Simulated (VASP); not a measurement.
# CdPbS2 (R-3m) in VASP: G0W0 quasiparticle levels with PBEsol

Aim: the G0W0 quasiparticle levels of CdPbS2 with PBEsol.

All numbers are computed with VASP 6.6.1; they aren't measurements. Logs are shortened: lines on timing, memory, paths and dates and some standing lists are left out, and cuts for length are marked.

**1. The crystal as given**

It takes space group R-3m (No. 166, trigonal). Conventional cell: a = 4.079 Å, b = 4.079 Å, c = 19.868 Å, α = 90.00°, β = 90.00°, γ = 120.00°. Pb (site symmetry -3m) is surrounded by 6 S at 2.98 Å. Around Cd (site symmetry -3m) lie 6 S at 2.78 Å. S (site symmetry 3m) is surrounded by 3 Cd at 2.78 Å and 3 Pb at 2.98 Å.

The cell comes from a database or a generator and needn't be the stable form of this composition.

**2. G0W0 quasiparticle levels, PBEsol**

File POSCAR:

```
CdPbS2
1.0
    2.0392871890      1.1773830075      6.6225889442
   -2.0392871890      1.1773830075      6.6225889442
    0.0000000000     -2.3547660151      6.6225889442
Pb Cd S
1 1 2
Direct
    0.5000000000      0.5000000000      0.5000000000
    0.0000000000      0.0000000000      0.0000000000
    0.2587220000      0.2587220000      0.2587220000
    0.7412780000      0.7412780000      0.7412780000
```

File INCAR.step1:

```
SYSTEM = CdPbS2
ALGO = Fast ; EDIFF = 1E-8
ENCUT = 500 ; GGA = PS
ISMEAR = 0 ; KPAR = 4
LASPH = .True. ; LCHARG = .False.
LREAL = .False. ; LWAVE = .True.
NELM = 60 ; PREC = Accurate
SIGMA = 0.01
```

File INCAR.step2:

```
SYSTEM = CdPbS2
ALGO = Exact ; EDIFF = 1E-8
ENCUT = 500 ; GGA = PS
ISMEAR = 0 ; ISTART = 1
KPAR = 4 ; LASPH = .True.
LCHARG = .False. ; LOPTICS = .True.
LREAL = .False. ; LWAVE = .True.
NBANDS = 304 ; NELM = 1
PREC = Accurate ; SIGMA = 0.01
```

File INCAR.step3:

```
SYSTEM = CdPbS2
ALGO = EVGW0 ; EDIFF = 1E-8
ENCUT = 500 ; ENCUTGW = 120
GGA = PS ; ISMEAR = 0
ISTART = 1 ; KPAR = 4
LASPH = .True. ; LCHARG = .False.
LREAL = .False. ; LWAVE = .False.
NBANDS = 304 ; NBANDSGW = 28
NELMGW = 1 ; NOMEGA = 50
PREC = Accurate ; PRECFOCK = Fast
SIGMA = 0.01
```

File KPOINTS:

```
k-points
0
Gamma
  4 4 4
  0 0 0
```

Potentials or basis: VASP PAW PBE potentials, release 64 (Pb_d_GW, Cd_GW, S_GW).

The run is started by

```sh
cat potpaw_PBE.64/Pb_d_GW/POTCAR potpaw_PBE.64/Cd_GW/POTCAR potpaw_PBE.64/S_GW/POTCAR > POTCAR
cp INCAR.step1 INCAR
mpirun -np 4 vasp_std > vasp.out
cp INCAR.step2 INCAR
mpirun -np 4 vasp_std > vasp.out
cp INCAR.step3 INCAR
mpirun -np 4 vasp_std > vasp.out
```

OUTCAR:

```text
SYSTEM = CdPbS2
   EDIFF = 1E-8
   ENCUT = 500
   ENCUTGW = 120
   GGA = PS
   ISMEAR = 0
   ISTART = 1
   LASPH = .True.
   LREAL = .False.
   NELMGW = 1
   PREC = Accurate
   PRECFOCK = Fast

 ion  position               nearest neighbor table
   1  0.500  0.500  0.500-
   2  0.000  0.000  0.000-   4 2.78   4 2.78   3 2.78   3 2.78   4 2.78   3 2.78
   3  0.259  0.259  0.259-   2 2.78   2 2.78   2 2.78
   4  0.741  0.741  0.741-   2 2.78   2 2.78   2 2.78

  LATTYP: Found a trigonal (rhomboedric) cell.
 ALAT       =     7.0287699713
 COS(alpha) =     0.8316441869

  Lattice vectors:

 A1 = (   2.0392871890,   1.1773830075,   6.6225889442)
 A2 = (  -2.0392871890,   1.1773830075,   6.6225889442)
 A3 = (   0.0000000000,  -2.3547660151,   6.6225889442)

Analysis of symmetry for initial positions (statically):
=====================================================================
 Subroutine PRICEL returns:
 Original cell was already a primitive cell.

 Routine SETGRP: Setting up the symmetry group for a
 trigonal (rhombohedral) supercell.

 Subroutine GETGRP returns: Found 12 space group operations
 (whereof 12 operations were pure point group operations)
 out of a pool of 12 trial point group operations.

The static configuration has the point symmetry D_3d.

Analysis of symmetry for dynamics (positions and initial velocities):
=====================================================================
 Subroutine PRICEL returns:
 Original cell was already a primitive cell.

 Routine SETGRP: Setting up the symmetry group for a
 trigonal (rhombohedral) supercell.

 Subroutine GETGRP returns: Found 12 space group operations
 (whereof 12 operations were pure point group operations)
 out of a pool of 12 trial point group operations.

The dynamic configuration has the point symmetry D_3d.

 Subroutine INISYM returns: Found 12 space group operations
 (whereof 12 operations are pure point group operations),
 and found     1 'primitive' translations

----------------------------------------------------------------------------------------

                                     Primitive cell

  volume of cell :      95.4059

  direct lattice vectors                    reciprocal lattice vectors
     2.039287189  1.177383008  6.622588944     0.245183711  0.141556881  0.050332783
    -2.039287189  1.177383008  6.622588944    -0.245183711  0.141556881  0.050332783
[... 50 lines left out ...]
  0.500000  0.250000 -0.000000     12.000000
 -0.250000  0.250000  0.000000      6.000000
  0.500000  0.500000 -0.000000      3.000000
  0.250000  0.250000  0.250000      2.000000
  0.500000  0.250000  0.250000      6.000000
 -0.250000  0.250000  0.250000      6.000000
  0.500000  0.500000  0.250000      6.000000
 -0.250000  0.500000  0.250000      6.000000
  0.500000  0.500000  0.500000      1.000000
   k-points           NKPTS =     13   k-points in BZ     NKDIM =     64   number of bands    NBANDS=    304
   number of dos      NEDOS =    301   number of ions     NIONS =      4
   total plane-waves  NPLWV = 157464
   dimension x,y,z NGX =    54 NGY =   54 NGZ =   54
   dimension x,y,z NGXF=   108 NGYF=  108 NGZF=  108
   ions per type =               1   1   2
   NGX,Y,Z   is equivalent  to a cutoff of  12.77, 12.77, 12.77 a.u.
   NGXF,Y,Z  is equivalent  to a cutoff of  25.54, 25.54, 25.54 a.u.
 SYSTEM =  CdPbS2
   PREC   = accura    normal or accurate (medium, high low for compatibility)
   ISTART =      1    job   : 0-new  1-cont  2-samecut
   ICHARG =      0    charge: 1-file 2-atom 10-const
   ISPIN  =      1    spin polarized calculation?
   LNONCOLLINEAR =      F non collinear calculations
   LSORBIT =      F    spin-orbit coupling
   LASPH  =      T    aspherical Exc in radial PAW
   ENCUT  =  500.0 eV  36.75 Ry    6.06 a.u.  12.82 12.82 12.82*2*pi/ulx,y,z
   NELM   =     60;   NELMIN=  2; NELMDL=  0     # of ELM steps
   EDIFF  = 0.1E-07   stopping-criterion for ELM
   LREAL  =      F    real-space projection
   EDIFFG = 0.1E-06   stopping-criterion for IOM
   NSW    =      0    number of steps for IOM
   IBRION =     -1    ionic relax: 0-MD 1-quasi-New 2-CG
   NFREE  =      0    steps in history (QN), initial steepest desc. (CG)
   ISIF   =      0    stress and relaxation
   ISYM   =      3    0-nonsym 1-usesym 2-fastsym
   POTIM  = 0.5000    time-step for ionic-motion
   TEBEG  =    0.0;   TEEND  =   0.0 temperature during run
   PSTRESS=    0.0 pullay stress
   NELECT =      40.0000    total number of electrons
   NUPDOWN=      -1.0000    fix difference up-down
   EMIN   =  10.00;   EMAX   =-10.00  energy-range for DOS
   EFERMI =   0.00;   METHOD = LEGACY
   ISMEAR =     0;   SIGMA  =   0.01  broadening in eV -4-tet -1-fermi 0-gaus
   EFERMI_NEDOS =   21; number of points for ismear=-14 and -15
   IALGO  =     38    algorithm
   IMIX   =      4    mixing-type and parameters
     AMIX     =   0.40;   BMIX     =  1.00
     AMIX_MAG =   1.60;   BMIX_MAG =  1.00
  volume/ion in A,a.u.               =      23.85       160.96
  Fermi-wavevector in a.u.,A,eV,Ry     =   1.225283  2.315449 20.426679  1.501319
  Thomas-Fermi vector in A             =   2.360327
   LORBIT       =      0    0 simple, 1 ext, 2 COOP (PROOUT), +10 PAW based schemes
   GGA     = PS    functional components
   LHFCALC =     T    Hartree Fock is set to
   PRECFOCK=fast      Normal, Fast or Accurate (Low or Medium for compatibility)
   ENCUT4O =  -1.0   cutoff for four orbital integrals eV
   NKREDX  =     1    reduce k-point grid by
   NKREDY  =     1    reduce k-point grid by
   NKREDZ  =     1    reduce k-point grid by
   AEXX    =    1.0000 exact exchange contribution
   HFSCREEN=    0.0000 screening length (either q_TF or 0.3 A-1)
   HFSCREENC=   0.0000 screening length for correlation (either q_TF or 0.3 A-1)
   ENCUTFOCK=  -1.0 apply spherical cutoff to Coloumb kernel
   IVDW    =     0    specifies the selected vdW correction
   LEPSILON=     F    determine dielectric tensor
   LRPA    =     F    only Hartree local field effects (RPA)
   LRPAFORCE           =     F    calculate RPA forces
   ENCUTGW             = 120.0    cutoff for response function in eV
   ENCUTGWSOFT         =  96.0    soft cutoff for Coulomb kernel in GW response function in eV
   ENCUTLF             =  -1.0    cutoff for local field effects
   NELMGW              =     1    number of iterations in solving QP/BSE equation
   NELMHF              =     1    number of iterations in the inner HF iteration
   NKREDLFX            =     1    NKREDLFY  =   1   NKREDLFZ  =   1
 non-spin polarized calculation
 Gauss-broadening in eV      SIGMA  =   0.01
  energy-cutoff  :      500.00
  volume of cell :       95.41
 maximum number of plane-waves:      2438
 NGX is ok and might be reduce to    54
  NGX = 28; NGY = 28; NGZ = 28
   NGX = 25   NGY = 25   NGZ = 25
 maximum number of plane-waves:       300
 NGX is ok and might be reduce to    28

 QP shifts <psi_nk| G(iteration)W_0 |psi_nk>: iteration 1
 for sc-GW calculations column KS-energies equals QP-energies in previous step
 and V_xc(KS)=  KS-energies - (<T + V_ion + V_H > + <T+V_H+V_ion>^1  + <V_x>^1)

 k-point   1 :       0.0000    0.0000    0.0000
  band No.  KS-energies  QP-energies   sigma(KS)   V_xc(KS)     V^pw_x(r,r')   Z            occupation Imag(sigma)

      1    -135.4490    -162.5291     -29.0840       5.3783     -36.1587       0.7858       2.0000       1.3978
      2     -12.7346     -21.5077     -20.8386      -9.9109     -25.2475       0.8028       2.0000       1.0458
      3     -12.7346     -21.5077     -20.8386      -9.9109     -25.2475       0.8028       2.0000       1.0458
      4     -12.7191     -21.4856     -20.8112      -9.8886     -25.1868       0.8026       2.0000       1.0268
      5     -12.6882     -21.4818     -20.8816      -9.9174     -25.2832       0.8020       2.0000       1.0347
      6     -12.6882     -21.4818     -20.8816      -9.9174     -25.2832       0.8020       2.0000       1.0347
[... 404 lines left out ...]
     27       9.7649      10.4845      -9.0909      -9.9575      -4.9470       0.8304       0.0000      -0.7085
     28      11.4847      11.9207      -8.0774      -8.5965      -3.6341       0.8399       0.0000      -0.8570
```

Wall time 20 min (4 MPI ranks of Intel Xeon 6975P-C (Granite Rapids), shared host); peak memory 2 GiB.

What came out:

| Item | Value |
| --- | --- |
| Band gap on the k mesh, mean-field level | 0.88 eV, indirect (least direct gap 1.02 eV) |
| Quasiparticle gap | 1.91 eV |
| Least direct quasiparticle gap | 2.01 eV |

Caveat: the k mesh is coarse (spacing up to 0.45 Å⁻¹), so the values aren't converged; bands, screening cutoff and mesh are small and nothing is extrapolated, so the quasiparticle values aren't converged; spin-orbit coupling is left out, which as a rule narrows the gap of such compounds by several tenths of an eV. A k mesh can miss the band edges.
